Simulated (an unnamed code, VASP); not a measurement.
# GaP in two plane-wave programs

Wanted: the spread between two codes on one cell, functional and k mesh. The structure shown is the end of the unnamed-code relaxation below.

Calculated with the unnamed code; plane waves, with VASP 6.6.1 beside it; PBE.

## (1) The starting structure

Symmetry: I-4m2, No. 119, tetragonal system. The conventional cell has a = 3.777 Å, b = 3.777 Å, c = 5.644 Å, α = 90.00°, β = 90.00°, γ = 90.00°. P has 4 Ga at 2.36 Å nearest. Nearest to Ga lie 4 P at 2.36 Å. Farther neighbours are not listed.

## (2) the unnamed code: relaxation, PBE

The unnamed code runs on its PAW soft_1 files.

This run makes the geometry at which the two programs are then compared.

Contents of input.yaml:

```yaml
crystal:
  lattice:
    - [0.0, 2.6706621338, 2.7991514378]
    - [2.6706621338, 0.0, 2.7991514378]
    - [2.6706621338, 2.6706621338, 0.0]
  atoms:
    - { symbol: P, position: [0.75, 0.75, 0.75] }
    - { symbol: Ga, position: [0.0, 0.0, 0.0] }
  conventional_axes: [[-1, 1, 1], [1, -1, 1], [1, 1, -1]]
kpoints:
  mp_grid: { grid: [12, 12, 12] }
hamiltonian:
  xc: pbe
  pseudopotentials: { kind: paw, paw: { folder: soft_1 } }
scf:
  occupations: { method: fixed }
output:
  forces: true
  stress: true
  eigenvalues: true
relax:
  adjacent_minimum: "off"
  f_tol: 0.001
  max_steps: 60
  cell: { stress_tol: 0.01, fix: [a, b, gamma] }
```

Started as:

```sh
> dft run input.yaml --threads 4 --pin off --max-ram 10240MiB --backend cpu --events-out ev --progress --plain --runs-dir out
```

Numbers of over 12 decimals in the logs are rounded to 6 here.

Log:

```text
Engine: dft, aarch64-unknown-linux-gnu
Pseudopotentials: kind: paw
Pseudopotential: P, paw, valence charge 5, recommended cutoff 420 eV (normal), soft_1/P.paw
Pseudopotential: Ga, paw, valence charge 13, recommended cutoff 420 eV (normal), soft_1/Ga.paw
Functional definition: PBE
  parameter kappa = 0.804
  parameter beta = 0.066725
  exchange = pbe_x(kappa = kappa, mu = beta*pi^2/3)
  correlation = pbe_c(beta = beta)
Crystal: 2 atoms, lattice volume = 39.930 Å³
Basis set: ecut = 420 eV, 781 PW (Γ), exchange–correlation on 54×54×54 points (8 copies of the dense FFT grid, shifted against one another)
Bands: 13, of which v1, the nominal top of the filled ones, is band 9 counted from 1 (8 counted from 0)
Symmetry: 8 space group operations
Space group: I-4m2 (ITA 119), of the structure as read, at distance tolerance 3.4e-5 Å
k-points: 163 of 1728 (time reversal used)
Non-local potential: P, projectors of the file, l = 0: 2, l = 1: 2, l = 2: 1
Non-local potential: Ga, projectors of the file, l = 0: 2, l = 1: 2, l = 2: 3, l = 3: 1
PAW form: soft (Blöchl's): semilocal exchange-correlation on the pseudo side does not see the compensation charge
PAW one-centre angular grid: P, 110 points (default); XC on 64 Gauss nodes
PAW one-centre angular grid: Ga, 590 points (default); XC on 64 Gauss nodes
Initial density: superposition of atomic densities (chi_scale 0.1, normalization cell, long waves kept (reshape's long-wave potential 0.00 eV rms))
Initial wavefunctions: pseudopotential atomic-orbital guess
Functional: x = pbe(κ = 0.804, μ = 0.219515), c = pbe(β = 0.066725)
SCF iter   1: F=—  HF=-4539.681859 eV  |F-HF|=—  |Δ(HF+E_count)|=         —  Δρ=4.69e-2  dr2=7.11e-1  ethr=3.10e-3  ⟨swp⟩=5.0  Hψ=11413  notcnv=0  defer=317
preconditioner: auto → none  [insulator: Δε(μ)=1.712 eV  Ē_g=15.390 eV  n_scr=14 (ndim 8)  ℏωp=24.9 eV  f_vac=0.000  ε∞_Penn≈3.6]
SCF iter   2: F=—  HF=-4539.536823 eV  |F-HF|=—  |Δ(HF+E_count)|=   1.45e-1  Δρ=2.18e-2  dr2=1.02e-1  ethr=3.10e-3  ⟨swp⟩=2.1  Hψ=3971  notcnv=0  defer=298
SCF iter   3: F=—  HF=-4539.533566 eV  |F-HF|=—  |Δ(HF+E_count)|=   3.26e-3  Δρ=5.65e-3  dr2=1.19e-2  ethr=5.66e-4  ⟨swp⟩=3.0  Hψ=3915  notcnv=0  defer=322
SCF iter   4: F=—  HF=-4539.530575 eV  |F-HF|=—  |Δ(HF+E_count)|=   2.99e-3  Δρ=2.27e-3  dr2=8.38e-4  ethr=6.60e-5  ⟨swp⟩=2.4  Hψ=3990  notcnv=0  defer=324
SCF iter   5: F=—  HF=-4539.530151 eV  |F-HF|=—  |Δ(HF+E_count)|=   4.23e-4  Δρ=4.65e-4  dr2=3.46e-5  ethr=4.66e-6  ⟨swp⟩=2.0  Hψ=3916  notcnv=0  defer=325
SCF iter   6: F=—  HF=-4539.530166 eV  |F-HF|=—  |Δ(HF+E_count)|=   1.50e-5  Δρ=4.12e-5  dr2=2.96e-7  ethr=1.92e-7  ⟨swp⟩=2.6  Hψ=3322  notcnv=0  defer=139
SCF iter   7: F=-4539.530166 eV  HF=-4539.530166 eV  |F-HF|=1.53e-8  |Δ(HF+E_count)|=   5.74e-8  Δρ=5.30e-6  dr2=8.49e-9  ethr=5.56e-10  ⟨swp⟩=7.9  Hψ=13910  notcnv=0
SCF 1 converged in 7 iterations: F = -4539.530166 eV  dr2 = 8.49e-9
  greatest PAW one-centre occupation: 0.994 electrons in one spin orbital (limit 2), on the Ga atom at site 1 (counted from 0), in its partial waves of l = 2
relax step   1: F+E_penalty+E_count = -4539.53016644 eV  Δ(F+E_penalty+E_count) = +0.000e0 eV  max|allowed force component| = 7.112e-17 eV/Å  Δτ_max = 0.0000 Å  P = +3.726 GPa  Ω = 39.930 Å³  fix = [a, b, gamma]  reactions: a +4.977, b +4.977 GPa  (7 SCF iters, dr2 threshold 1.00e-7 eV, accepted)
[...]
relax step   2: F+E_penalty+E_count = -4539.53130479 eV  Δ(F+E_penalty+E_count) = -1.138e-3 eV  max|allowed force component| = 4.684e-17 eV/Å  Δτ_max = 0.0000 Å  P = +3.126 GPa  Ω = 40.186 Å³  energy of the carried Pulay correction = -4.394e-5 eV  fix = [a, b, gamma]  reactions: a +4.560, b +4.560 GPa  (4 SCF iters, dr2 threshold 2.00e-7 eV, accepted)
[...]
relax step   3: F+E_penalty+E_count = -4539.53134873 eV  Δ(F+E_penalty+E_count) = -4.394e-5 eV  max|allowed force component| = 5.031e-17 eV/Å  Δτ_max = 0.0000 Å  P = +2.970 GPa  Ω = 40.253 Å³  energy of the carried Pulay correction = -5.553e-5 eV  fix = [a, b, gamma]  reactions: a +4.454, b +4.454 GPa  (3 SCF iters, dr2 threshold 1.65e-7 eV, accepted)
[...]
relax step   4: F+E_penalty+E_count = -4539.53140347 eV  Δ(F+E_penalty+E_count) = -5.473e-5 eV  max|allowed force component| = 5.031e-17 eV/Å  Δτ_max = 0.0000 Å  P = +2.970 GPa  Ω = 40.253 Å³  fix = [a, b, gamma]  reactions: a +4.454, b +4.454 GPa  stress off target by 4.10e-3 GPa on what of the cell is left free  SCF on the basis re-selected at this cell (its energy is not comparable with the rows above)  (7 SCF iters)
basis re-selected at this cell: Δ(F+E_penalty+E_count) = -5.473e-5 eV, ΔP = +0.000 GPa vs the last step (what re-selecting the basis moved, of the pressure what is left beyond the Pulay correction that the steps carried, after the strain that the cell walked since its last selection, with what the two solves' SCF thresholds leave and, on support functions, any second-order correction that the steps lacked; it is no m [...]
SCF converged after 7 iterations
Free energy (F): -4539.531403 eV
Harris-Foulkes:  -4539.531403 eV  (|F-HF|=9.09e-13)
Internal energy: -4539.531403 eV  (E = F + TS)
E sigma→0 (E₀):  -4539.531403 eV
Fermi energy:    7.256053 eV
--- Per-component energies (eV) ---
  E_band       = -57.378645
  E_kinetic    = 180.997221
  E_local      = -1671.218673  (includes V_loc(G=0)·N_el)
  E_nonlocal   = -60.079409
  E_hartree    = 1012.951246
  E_xc         = -136.445233
  E_vxc        = -117.298760  (∫ρ·V_xc dr)
  E_paw        = -2550.221227  (= ΣΔE_a)
  E_vpaw       = -415.681301  (= ΣTr[D̂ρ^β])
  E_aug_tail   = -0.000216  (compensation charges beyond the density's cutoff)
  E_ewald      = -1315.515112
  E_smearing   = -0.000000  (= −TS)
  E_closure    = 0.000000  (closes the sum)
  Σ components = -4539.531403   (vs F -4539.531403, Δ=0.00e0)
--- Forces (eV/Å), atoms counted from 1 ---
  atom   1  P      0.00000000    -0.00000000     0.00000000
  atom   2  Ga     0.00000000    -0.00000000     0.00000000
  max |Σ_I F_I| component: 1.21e-16 eV/Å
--- Stress (GPa, compression-positive) ---
        4.453633       0.000000      -0.000000
        0.000000       4.453633      -0.000000
       -0.000000      -0.000000       0.004100
  P = ⅓ Tr σ = 2.9705 GPa (29.705 kbar)
--- Band table (eV; the first three rows and the last of 163) ---
  k-point 0: bands = [... 5 lower, -5.3844, 6.9158, 7.2561, 7.2561, 8.9928, 11.0097, 11.0097, 11.1280]
  k-point 1: bands = [... 5 lower, -5.2930, 6.2178, 6.9332, 7.1566, 9.4820, 11.1257, 11.1831, 11.3714]
  k-point 2: bands = [... 5 lower, -5.0251, 4.7492, 6.6252, 6.9220, 9.5629, 11.5495, 11.5891, 12.2384]
  k-point 162: bands = [... 5 lower, -2.5611, 0.1291, 4.7071, 4.7071, 9.0570, 9.3185, 17.7832, 17.7832]
--- Relaxed structure (3 steps of the walk, 3 accepted, 1 SCFs on fresh bases) ---
  F+E_penalty+E_count = -4539.53140347 eV   max|allowed force component| = 5.031e-17 eV/Å   (the final SCF, on the basis selected at the relaxed cell)
  cell:  # Å, volume = 40.2534 Å³
    - [0, 2.6706621338, 2.821858]
    - [2.6706621338, 0, 2.821858]
    - [2.6706621338, 2.6706621338, 0]
  atoms:
    - { symbol: P, position: [0.750000, 0.750000, 0.750000] }
    - { symbol: Ga, position: [0, 0, 0] }
```

It took 10 s on 4 threads of Arm Neoverse V1, shared host; peak memory 0.42 GiB.

The column dr2 measures how far the density is from self-consistency, as an energy; F and HF (Harris–Foulkes) agree once it is small.

## (3) VASP: single point, PBE, pair 1

The same cell, functional and mesh now go to VASP, with its own data sets.

Lines of VASP's logs that name or quote its potential files are left out.

Contents of INCAR:

```
SYSTEM = GaP
PREC = Accurate
ENCUT = 500
EDIFF = 1E-06
NELM = 120
ISMEAR = 0
SIGMA = 0.01
LREAL = .FALSE.
ALGO = Normal
GGA = PE
NBANDS = 15
LORBIT = 11
LWAVE = .FALSE.
LCHARG = .FALSE.
ISIF = 2
LASPH = .TRUE.
GGA_COMPAT = .FALSE.
EFERMI = MIDGAP
KPAR = 2
```

Contents of POSCAR:

```
GaP
1.0
    0.0000000000      2.6706621338      2.8218579705
    2.6706621338      0.0000000000      2.8218579705
    2.6706621338      2.6706621338      0.0000000000
P Ga
1 1
Direct
    0.7500000000      0.7500000000      0.7500000000
    0.0000000000      0.0000000000      0.0000000000
```

Contents of KPOINTS:

```
Automatic mesh
0
Gamma
12 12 12
0 0 0
```

The projector-augmented-wave data sets are P and Ga_d (PBE family, release 64).

Started as:

```sh
> mpirun -np 2 vasp_std
```

Log:

```text
[banner, memory and clock lines left out]
running    2 mpi-ranks, on    1 nodes
 distrk:  each k-point on    1 cores,    2 groups
 distr:  one band on    1 cores,    1 groups

 POSCAR found type information on POSCAR P Ga
 POSCAR found :  2 types and       2 ions
 LDA part: xc-table for (Slater+PW92), standard interpolation
 POSCAR, INCAR and KPOINTS ok, starting setup
 FFT: planning ... GRIDC
 FFT: planning ... GRID_SOFT
 FFT: planning ... GRID
 WAVECAR not read
 entering main loop
       N       E                     dE             d eps       ncg     rms          rms(c)
DAV:   1     0.775015378672E+02    0.77502E+02   -0.89533E+03  5114   0.170E+03
DAV:   2    -0.354078530812E+01   -0.81042E+02   -0.77295E+02  5611   0.305E+02
DAV:   3    -0.927006745001E+01   -0.57293E+01   -0.57067E+01  6136   0.660E+01
DAV:   4    -0.936425993826E+01   -0.94192E-01   -0.94166E-01  6080   0.918E+00
DAV:   5    -0.936625042259E+01   -0.19905E-02   -0.19901E-02  6394   0.114E+00    0.427E+00
DAV:   6    -0.912130550628E+01    0.24494E+00   -0.40360E-01  7508   0.113E+01    0.282E+00
DAV:   7    -0.909382506630E+01    0.27480E-01   -0.10099E-01  6514   0.224E+00    0.113E+00
DAV:   8    -0.909404557008E+01   -0.22050E-03   -0.13759E-02  6054   0.150E+00    0.193E-01
DAV:   9    -0.909443084366E+01   -0.38527E-03   -0.13606E-03  6379   0.540E-01    0.827E-02
DAV:  10    -0.909449496339E+01   -0.64120E-04   -0.11137E-04  7775   0.117E-01    0.385E-02
DAV:  11    -0.909456327888E+01   -0.68315E-04   -0.95245E-05  5772   0.843E-02    0.501E-03
DAV:  12    -0.909456294760E+01    0.33129E-06   -0.28716E-06  6002   0.235E-02
   1 F= -.90945629E+01 E0= -.90945629E+01  d E =0.000000E+00
```

From OUTCAR (step 3):

```text
ion  position               nearest neighbor table
   1  0.750  0.750  0.750-   2 2.36   2 2.36   2 2.36   2 2.36
   2  0.000  0.000  0.000-   1 2.36   1 2.36   1 2.36   1 2.36

  LATTYP: Found a body centered tetragonal cell.
 ALAT       =     3.7768866101
 C/A-ratio  =     1.4942773039

 Subroutine GETGRP returns: Found  8 space group operations
 (whereof  8 operations were pure point group operations)

The static configuration has the point symmetry D_2d.

 Found    163 irreducible k-points:

   k-points           NKPTS =    163   k-points in BZ     NKDIM =    163   number of bands    NBANDS=     15

   dimension x,y,z NGX =    28 NGY =   28 NGZ =   28
   dimension x,y,z NGXF=    56 NGYF=   56 NGZF=   56

   ENCUT  =  500.0 eV  36.75 Ry    6.06 a.u.   7.08  7.08  6.89*2*pi/ulx,y,z

   NELECT =      18.0000    total number of electrons

 k-points in reciprocal lattice and weights: Automatic mesh
   0.00000000  0.00000000  0.00000000       0.001
   0.08333333 -0.00000000  0.00000000       0.005
   0.16666667 -0.00000000  0.00000000       0.005
   0.25000000 -0.00000000  0.00000000       0.005
   0.33333333 -0.00000000  0.00000000       0.005
   0.41666667 -0.00000000  0.00000000       0.005
   0.50000000 -0.00000000  0.00000000       0.002
   0.08333333  0.08333333  0.00000000       0.001
   0.16666667  0.08333333  0.00000000       0.005
[...]
-0.33333333  0.16666667  0.50000000       0.002
  -0.25000000  0.25000000  0.50000000       0.001

 average (electrostatic) potential at core
       1 -83.3507       2 -65.3368

 E-fermi :   5.4801

 k-point     1 :       0.0000    0.0000    0.0000
  band No.  band energies     occupation
    ...
      5      -9.7486      2.00000
      6      -7.8186      2.00000
      7       4.4827      2.00000
      8       4.8217      2.00000
      9       4.8217      2.00000
     10       6.5558      0.00000
     11       8.5788      0.00000
     12       8.5788      0.00000
     13       8.6987      0.00000
     14      13.4851      0.00000
    ...

 k-point     2 :       0.0833   -0.0000    0.0000
  band No.  band energies     occupation
    ...
      5      -9.7483      2.00000
      6      -7.7272      2.00000
      7       3.7834      2.00000
      8       4.4995      2.00000
      9       4.7223      2.00000
     10       7.0456      0.00000
     11       8.6953      0.00000
     12       8.7525      0.00000
     13       8.9424      0.00000
     14      13.5856      0.00000
    ...

 k-point     3 :       0.1667   -0.0000    0.0000
  band No.  band energies     occupation
    ...
      5      -9.7471      2.00000
      6      -7.4597      2.00000
      7       2.3144      2.00000
      8       4.1917      2.00000
      9       4.4880      2.00000
     10       7.1273      0.00000
     11       9.1202      0.00000
     12       9.1593      0.00000
     13       9.8090      0.00000
     14      13.3135      0.00000
    ...

  Total        1.0926321      1.0926321     -0.0281852      0.0000000      0.0000000      0.0000000
  in kB       43.4892066     43.4892066     -1.1218348      0.0000000      0.0000000      0.0000000
  external PRESSURE =      28.6188595 kB  Pullay stress =       0.0000000 kB

  energy-cutoff  :      500.00
  volume of cell :       40.25
      direct lattice vectors                 reciprocal lattice vectors
     0.000000000  2.670662134  2.821857970    -0.187219489  0.187219489  0.177188223
     2.670662134  0.000000000  2.821857970     0.187219489 -0.187219489  0.177188223
     2.670662134  2.670662134  0.000000000     0.187219489  0.187219489 -0.177188223

 POSITION                                       TOTAL-FORCE (eV/Angst)
 -----------------------------------------------------------------------------------
      4.00599      4.00599      4.23279        -0.000000     -0.000000     -0.000000
      0.00000      0.00000      0.00000         0.000000      0.000000      0.000000
 -----------------------------------------------------------------------------------
    total drift:                               -0.000001     -0.000001     -0.000000

  FREE ENERGIE OF THE ION-ELECTRON SYSTEM (eV)
  ---------------------------------------------------
  free  energy   TOTEN  =        -9.0945629476 eV

  energy  without entropy=       -9.0945629476  energy(sigma->0) =       -9.09456295

 total charge
# of ion       s       p       d       tot
------------------------------------------
    1        1.021   1.527   0.000   2.548
    2        0.862   0.851  10.013  11.727
--------------------------------------------------
tot          1.883   2.378  10.013  14.275

[... 3 further parts left out ...]
```

The run ends at a pressure of 2.86 GPa.

## (4) Comparison

Known differences besides the potentials themselves: fixed occupations in the unnamed code, narrow Gaussian smearing in VASP; the cutoff is 420 eV in the unnamed code and 500 eV in VASP; the unnamed code's pressure holds a Pulay correction, VASP's none. Total energies have different zeros and are not compared.

Compared:

```csv
quantity,unnamed code,VASP,difference
pressure (GPa),2.97,2.86,+0.11
gap on the k mesh (eV),1.318,1.317,+0.001
```

A gap on the mesh is an upper bound, since the band edges may lie between its points.

## (5) the unnamed code: relaxation, PBE

This run makes the geometry at which the two programs are then compared. The cell compared in this pair holds 39.74 Å³, against 40.25 Å³ for the pair before.

The structure compared here is the end of the unnamed-code relaxation.

input.yaml: that of step 2 with these lines changed.

```diff
@@ -2,5 +2,5 @@
   lattice:
-    - [0.0, 2.6706621338, 2.7991514378]
-    - [2.6706621338, 0.0, 2.7991514378]
-    - [2.6706621338, 2.6706621338, 0.0]
+    - [0.0, 2.6431295345, 2.8218579705]
+    - [2.6431295345, 0.0, 2.8218579705]
+    - [2.6431295345, 2.6431295345, 0.0]
   atoms:
```

Started as:

```sh
> dft run input.yaml --threads 4 --pin off --max-ram 10240MiB --backend cpu --events-out ev --progress --plain --runs-dir out
```

Log:

```text
[...]
Crystal: 2 atoms, lattice volume = 39.428 Å³
Basis set: ecut = 420 eV, 773 PW (Γ), exchange–correlation on 54×54×50 points (8 copies of the dense FFT grid, shifted against one another)
Bands: 13, of which v1, the nominal top of the filled ones, is band 9 counted from 1 (8 counted from 0)
Symmetry: 8 space group operations
[...]
k-points: 163 of 1728 (time reversal used)
[...]
k-point 162: bands = [... 5 lower, -2.4932, 0.1511, 4.9241, 4.9241, 9.2950, 9.5926, 18.0436, 18.0436]
--- Relaxed structure (3 steps of the walk, 3 accepted, 1 SCFs on fresh bases) ---
[...]
cell:  # Å, volume = 39.7438 Å³
    - [0, 2.6431295345, 2.844478]
    - [2.6431295345, 0, 2.844478]
    - [2.6431295345, 2.6431295345, 0]
  atoms:
    - { symbol: P, position: [0.750000, 0.750000, 0.750000] }
    - { symbol: Ga, position: [0, 0, 0] }
[key lines of the parts left out:]
SCF converged after 7 iterations
Free energy (F): -4539.504044 eV
Fermi energy:    7.462921 eV
P = ⅓ Tr σ = 4.0971 GPa (40.971 kbar)
```

Run time: 10 s. Hardware: 4 threads of Arm Neoverse V1, shared host; peak memory 0.42 GiB.

Between step 4 and this run (cell volume -1.3 %) the value for the gap on the k-mesh moves from 1.32 to 1.20.

## (6) VASP: single point, PBE, pair 2

The same cell, functional and mesh now go to VASP, with its own data sets.

INCAR is that of step 3.

Contents of POSCAR:

```
GaP
1.0
    0.0000000000      2.6431295345      2.8444779769
    2.6431295345      0.0000000000      2.8444779769
    2.6431295345      2.6431295345      0.0000000000
P Ga
1 1
Direct
    0.7500000000      0.7500000000      0.7500000000
    0.0000000000      0.0000000000      0.0000000000
```

KPOINTS is that of step 3.

Started as:

```sh
> mpirun -np 2 vasp_std
```

Log:

```text
[... set-up lines as in an earlier step ...]
 entering main loop
       N       E                     dE             d eps       ncg     rms          rms(c)
DAV:   1     0.813162300720E+02    0.81316E+02   -0.89367E+03  5017   0.170E+03
DAV:   2    -0.308605273360E+01   -0.84402E+02   -0.80635E+02  5520   0.319E+02
DAV:   3    -0.924091050615E+01   -0.61549E+01   -0.61312E+01  6157   0.687E+01
DAV:   4    -0.934209340978E+01   -0.10118E+00   -0.10114E+00  6064   0.957E+00
[...]
DAV:  10    -0.906723981241E+01   -0.61216E-04   -0.11067E-04  7784   0.120E-01    0.370E-02
DAV:  11    -0.906730557869E+01   -0.65766E-04   -0.91277E-05  5751   0.829E-02    0.496E-03
DAV:  12    -0.906730526137E+01    0.31732E-06   -0.27748E-06  6003   0.231E-02
   1 F= -.90673053E+01 E0= -.90673053E+01  d E =0.000000E+00
```

(Continued in part 2 of 2.)

[Lines on the potential files, build, host, timing and source positions are cut from VASP's logs without a mark.]

[Logs are printed without paths, hosts, clocks, repeated set-up lines and the standing remarks that a program may print on its own settings, such as how far it seeks lower states.]

[Hosts, paths, dates, database ids (printed as entryN), source tags and the programs' standing remarks are cut or masked in the printed files.]

[VASP runs that did not converge can be left out without a line of their own.]
